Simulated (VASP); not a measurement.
# LuAs (Fm-3m) in VASP: single point with PBEsol

Aim: the single point of LuAs with PBEsol.

Program: VASP 6.6.1. These are calculated values, not measurements. Logs are shortened: lines on timing, memory, paths and dates and some standing lists are left out, and cuts for length are marked.

## 1. The cell of the first run

Symmetry: Fm-3m, No. 225, cubic system. The conventional cell has a = 5.676 Å, b = 5.676 Å, c = 5.676 Å, α = 90.00°, β = 90.00°, γ = 90.00°. Lu (site symmetry m-3m) has 6 As at 2.84 Å within 3.7 Å. Within 3.7 Å of As (site symmetry m-3m) lie 6 Lu at 2.84 Å.

## 2. Single point, PBEsol

INCAR reads:

```
SYSTEM = LuAs
ALGO = Normal
EDIFF = 1E-7
ENCUT = 520
GGA = PS
ISIF = 2
ISMEAR = 1
LASPH = .TRUE.
LCHARG = .FALSE.
LREAL = .FALSE.
LWAVE = .FALSE.
NBANDS = 22
NELM = 60
PREC = Accurate
SIGMA = 0.05
```

KPOINTS reads:

```
k-points
0
G
  10 10 10
  0 0 0
```

POSCAR reads:

```
LuAs
1.0
    4.0138080000      0.0000000000      0.0000000000
    2.0069040000      3.4760596939      0.0000000000
    2.0069040000      1.1586865646      3.2772605085
Lu As
1 1
Direct
    0.5000000000      0.5000000000      0.5000000000
    0.0000000000      0.0000000000      0.0000000000
```

Potentials or basis: VASP PAW PBE potentials, release 64 (Lu, As).

The run is started by

```sh
cat potpaw_PBE.64/Lu/POTCAR potpaw_PBE.64/As/POTCAR > POTCAR
mpirun -np 1 vasp_std > vasp.out
```

OUTCAR:

```text
SYSTEM = LuAs
   EDIFF = 1E-7
   ENCUT = 520
   GGA = PS
   ISIF = 2
   ISMEAR = 1
   LASPH = .TRUE.
   LREAL = .FALSE.
   NELM = 60
   PREC = Accurate

 ion  position               nearest neighbor table
   1  0.500  0.500  0.500-   2 2.84   2 2.84   2 2.84   2 2.84   2 2.84   2 2.84
   2  0.000  0.000  0.000-   1 2.84   1 2.84   1 2.84   1 2.84   1 2.84   1 2.84

  LATTYP: Found a face centered cubic cell.
 ALAT       =     5.6763817103

  Lattice vectors:

 A1 = (   4.0138080000,   0.0000000000,   0.0000000000)
 A2 = (   2.0069040000,   3.4760596939,   0.0000000000)
 A3 = (   2.0069040000,   1.1586865646,   3.2772605085)

Analysis of symmetry for initial positions (statically):
=====================================================================
 Subroutine PRICEL returns:
 Original cell was already a primitive cell.

 Routine SETGRP: Setting up the symmetry group for a
 face centered cubic supercell.

 Subroutine GETGRP returns: Found 48 space group operations
 (whereof 48 operations were pure point group operations)
 out of a pool of 48 trial point group operations.

The static configuration has the point symmetry O_h .

Analysis of symmetry for dynamics (positions and initial velocities):
=====================================================================
 Subroutine PRICEL returns:
 Original cell was already a primitive cell.

 Routine SETGRP: Setting up the symmetry group for a
 face centered cubic supercell.

 Subroutine GETGRP returns: Found 48 space group operations
 (whereof 48 operations were pure point group operations)
 out of a pool of 48 trial point group operations.

The dynamic configuration has the point symmetry O_h .

 Subroutine INISYM returns: Found 48 space group operations
 (whereof 48 operations are pure point group operations),
 and found     1 'primitive' translations

----------------------------------------------------------------------------------------

                                     Primitive cell

  volume of cell :      45.7251

  direct lattice vectors                    reciprocal lattice vectors
     4.013808000  0.000000000  0.000000000     0.249139969 -0.143841028 -0.101710966
     2.006904000  3.476059694  0.000000000     0.000000000  0.287682056 -0.101710966
     2.006904000  1.158686565  3.277260508     0.000000000  0.000000000  0.305132899

  length of vectors
     4.013808000  4.013808000  4.013808000     0.305132899  0.305132899  0.305132899

  position of ions in fractional coordinates (direct lattice)
     0.500000000  0.500000000  0.500000000
     0.000000000  0.000000000  0.000000000

  ion indices of the primitive-cell ions
   primitive index   ion index
                 1           1
                 2           2

----------------------------------------------------------------------------------------

 KPOINTS: k-points

Automatic generation of k-mesh.
 Grid dimensions read from file:
 generate k-points for:   10   10   10

 Generating k-lattice:

  Cartesian coordinates                     Fractional coordinates (reciprocal lattice)
     0.024913997 -0.014384103 -0.010171097     0.100000000  0.000000000  0.000000000
     0.000000000  0.028768206 -0.010171097     0.000000000  0.100000000  0.000000000
     0.000000000  0.000000000  0.030513290     0.000000000  0.000000000  0.100000000

  Length of vectors
     0.030513290  0.030513290  0.030513290

  Shift w.r.t. Gamma in fractional coordinates (k-lattice)
     0.000000000  0.000000000  0.000000000

 Subroutine IBZKPT returns following result:
 ===========================================

 Found     47 irreducible k-points:

 Following reciprocal coordinates:
            Coordinates               Weight
  0.000000  0.000000  0.000000      1.000000
  0.100000  0.000000  0.000000      8.000000
  0.200000  0.000000  0.000000      8.000000
  0.300000 -0.000000  0.000000      8.000000
  0.400000 -0.000000 -0.000000      8.000000
  0.500000  0.000000  0.000000      4.000000
[... 16 lines left out ...]
  0.300000  0.300000  0.000000      6.000000
  0.400000  0.300000 -0.000000     24.000000
 [... further k-points ...]
   k-points           NKPTS =     47   k-points in BZ     NKDIM =     47   number of bands    NBANDS=     22
   number of dos      NEDOS =    301   number of ions     NIONS =      2
   total plane-waves  NPLWV =  27000
   dimension x,y,z NGX =    30 NGY =   30 NGZ =   30
   dimension x,y,z NGXF=    60 NGYF=   60 NGZF=   60
   ions per type =               1   1
   NGX,Y,Z   is equivalent  to a cutoff of  12.43, 12.43, 12.43 a.u.
   NGXF,Y,Z  is equivalent  to a cutoff of  24.85, 24.85, 24.85 a.u.
 SYSTEM =  LuAs
   PREC   = accura    normal or accurate (medium, high low for compatibility)
   ISTART =      0    job   : 0-new  1-cont  2-samecut
   ICHARG =      2    charge: 1-file 2-atom 10-const
   ISPIN  =      1    spin polarized calculation?
   LNONCOLLINEAR =      F non collinear calculations
   LSORBIT =      F    spin-orbit coupling
   LASPH  =      T    aspherical Exc in radial PAW
   ENCUT  =  520.0 eV  38.22 Ry    6.18 a.u.   7.46  7.46  7.46*2*pi/ulx,y,z
   NELM   =     60;   NELMIN=  2; NELMDL= -5     # of ELM steps
   EDIFF  = 0.1E-06   stopping-criterion for ELM
   LREAL  =      F    real-space projection
   EDIFFG = 0.1E-05   stopping-criterion for IOM
   NSW    =      0    number of steps for IOM
   IBRION =     -1    ionic relax: 0-MD 1-quasi-New 2-CG
   NFREE  =      0    steps in history (QN), initial steepest desc. (CG)
   ISIF   =      2    stress and relaxation
   ISYM   =      2    0-nonsym 1-usesym 2-fastsym
   POTIM  = 0.5000    time-step for ionic-motion
   TEBEG  =    0.0;   TEEND  =   0.0 temperature during run
   PSTRESS=    0.0 pullay stress
   NELECT =      30.0000    total number of electrons
   NUPDOWN=      -1.0000    fix difference up-down
   EMIN   =  10.00;   EMAX   =-10.00  energy-range for DOS
   EFERMI =   0.00;   METHOD = LEGACY
   ISMEAR =     1;   SIGMA  =   0.05  broadening in eV -4-tet -1-fermi 0-gaus
   EFERMI_NEDOS =   21; number of points for ismear=-14 and -15
   IALGO  =     38    algorithm
   IMIX   =      4    mixing-type and parameters
     AMIX     =   0.40;   BMIX     =  1.00
     AMIX_MAG =   1.60;   BMIX_MAG =  1.00
  volume/ion in A,a.u.               =      22.86       154.28
  Fermi-wavevector in a.u.,A,eV,Ry     =   1.422537  2.688206 27.532917  2.023612
  Thomas-Fermi vector in A             =   2.543230
   LORBIT       =      0    0 simple, 1 ext, 2 COOP (PROOUT), +10 PAW based schemes
   GGA     = PS    functional components
   LHFCALC =     F    Hartree Fock is set to
   AEXX    =    0.0000 exact exchange contribution
   IVDW    =     0    specifies the selected vdW correction
   LEPSILON=     F    determine dielectric tensor
   LRPA    =     F    only Hartree local field effects (RPA)
 non-spin polarized calculation
 Methfessel and Paxton  Order N= 1 SIGMA  =   0.05
  energy-cutoff  :      520.00
  volume of cell :       45.73
 maximum number of plane-waves:      1251
 NGX is ok and might be reduce to    30
   NGX = 15   NGY = 15   NGZ = 15

 number of electron      30.0000006 magnetization

 Free energy of the ion-electron system (eV)
  ---------------------------------------------------
  ext. energy  EPLUGINS =         0.00000000
  ---------------------------------------------------
  free energy    TOTEN  =       -12.96983132 eV

  energy without entropy =      -12.96991975  energy(sigma->0) =      -12.96986080

 E-fermi :   3.6239     XC(G=0): -10.9114

 val. band max:        3.5907934076   @ k =   0.1000   0.0000   0.0000
 cond. band min:       3.6511936175   @ k =   0.1000   0.1000   0.0000
 fundamental gap:      0.0604002099
 Fermi energy:         3.6239429357

 k-point     1 :       0.0000    0.0000    0.0000
  band No.  band energies     occupation
      1     -52.4790      2.00000
      2     -23.1131      2.00000
      3     -23.1131      2.00000
      4     -23.1131      2.00000
      5      -7.9962      2.00000
      6      -1.2501      2.00000
[... 14 lines left out ...]
     21       6.8949      0.00000
     22      11.5994      0.00000

 k-point     2 :       0.1000    0.0000    0.0000
  band No.  band energies     occupation
      1     -52.4787      2.00000
      2     -23.1266      2.00000
      3     -23.1143      2.00000
      4     -23.1143      2.00000
      5      -7.8709      2.00000
      6      -1.2540      2.00000
[... 14 lines left out ...]
     21       7.8005      0.00000
     22      12.0258      0.00000

 k-point     3 :       0.2000    0.0000    0.0000
  band No.  band energies     occupation
      1     -52.4778      2.00000
      2     -23.1617      2.00000
      3     -23.1172      2.00000
      4     -23.1172      2.00000
      5      -7.5168      2.00000
      6      -1.2652      2.00000
[... 14 lines left out ...]
     21       9.3916      0.00000
     22      12.7732      0.00000

 k-point     4 :       0.3000   -0.0000    0.0000
  band No.  band energies     occupation
      1     -52.4767      2.00000
      2     -23.2045      2.00000
      3     -23.1208      2.00000
      4     -23.1208      2.00000
      5      -7.0075      2.00000
      6      -1.2849      2.00000
[... 14 lines left out ...]
     21      10.0052      0.00000
     22      12.7616      0.00000

 k-point     5 :       0.4000   -0.0000   -0.0000
  band No.  band energies     occupation
      1     -52.4758      2.00000
      2     -23.2386      2.00000
      3     -23.1238      2.00000
      4     -23.1238      2.00000
      5      -6.4991      2.00000
      6      -1.3495      2.00000
[... 417 lines left out ...]
 k-point    22 :      -0.2000    0.2000   -0.0000
  band No.  band energies     occupation
      1     -52.4763      2.00000
      2     -23.1961      2.00000
      3     -23.1479      2.00000
      4     -23.1189      2.00000
      5      -6.9123      2.00000
      6      -1.2649      2.00000
[... 14 lines left out ...]
     21      11.1740      0.00000
     22      13.1526      0.00000

 k-point    23 :       0.3000    0.3000    0.0000
  band No.  band energies     occupation
      1     -52.4759      2.00000
      2     -23.1913      2.00000
      3     -23.1437      2.00000
      4     -23.1437      2.00000
      5      -6.9779      2.00000
      6      -1.2297      2.00000
[... 14 lines left out ...]
     21      10.6730      0.00000
     22      14.1933      0.00000

 k-point    24 :       0.4000    0.3000   -0.0000
  band No.  band energies     occupation
      1     -52.4751      2.00000
      2     -23.2087      2.00000
      3     -23.1522      2.00000
      4     -23.1485      2.00000
      5      -6.7623      2.00000
      6      -1.2327      2.00000
[... 14 lines left out ...]
     21       9.7886      0.00000
     22      13.6242      0.00000

 [... further k-points ...]

------------------------ aborting loop because EDIFF is reached ----------------------------------------

  FORCE on cell =-STRESS in cart. coord.  units (eV):
  Direction    XX          YY          ZZ          XY          YZ          ZX
  --------------------------------------------------------------------------------------
  -------------------------------------------------------------------------------------
  Total       -0.6988429     -0.6988429     -0.6988429      0.0000000      0.0000000     -0.0000000
  in kB      -24.4869869    -24.4869869    -24.4869869      0.0000000      0.0000000     -0.0000000
  external PRESSURE =     -24.4869869 kB  Pullay stress =       0.0000000 kB

 VOLUME and BASIS-vectors are now :
 -----------------------------------------------------------------------------
  energy-cutoff  :      520.00
  volume of cell :       45.73
      direct lattice vectors                 reciprocal lattice vectors
     4.013808000  0.000000000  0.000000000     0.249139969 -0.143841028 -0.101710966
     2.006904000  3.476059694  0.000000000     0.000000000  0.287682056 -0.101710966
     2.006904000  1.158686565  3.277260508     0.000000000  0.000000000  0.305132899

 POSITION                                       TOTAL-FORCE (eV/Angst)
 -----------------------------------------------------------------------------------
      4.01381      2.31737      1.63863         0.000000      0.000000      0.000000
      0.00000      0.00000      0.00000        -0.000000     -0.000000      0.000000
 -----------------------------------------------------------------------------------
    total drift:                                0.000000      0.000000     -0.000000

  FREE ENERGIE OF THE ION-ELECTRON SYSTEM (eV)
  ---------------------------------------------------
  free  energy   TOTEN  =       -12.9698313198 eV

  energy  without entropy=      -12.9699197547  energy(sigma->0) =      -12.96986080
```

It took 78 s on 1 thread of Intel Xeon 8259CL, shared host; peak memory 0.22 GiB.

What came out:

| Property | Result |
| --- | --- |
| Free energy | -12.9698 eV |
| Pressure | -2.4 GPa |
| Band gap on the k mesh | zero (bands 15 and 16 overlap by 1.22 eV) |

Levels at points of the mesh, in eV from the Fermi level:
```csv
k point,band 12,band 13,band 14,band 15,band 16,band 17,band 18,band 19
"(0.00, 0.00, 0.00)",-4.79,0.61,0.61,0.61,1.44,1.44,1.44,2.35
"(0.50, 0.00, 0.00)",-4.79,-4.78,-2.15,-2.15,3.66,4.11,4.11,4.14
"(0.50, 0.50, 0.00)",-4.81,-3.34,-0.90,-0.90,-0.61,2.77,3.53,5.01
```

Caveat: the PAW data sets were made with another functional, which shifts forces and pressure a little; spin-orbit coupling is left out, which moves the levels of the heavy elements.

The gap in the log of VASP goes by the Fermi energy; the results here count the filled bands.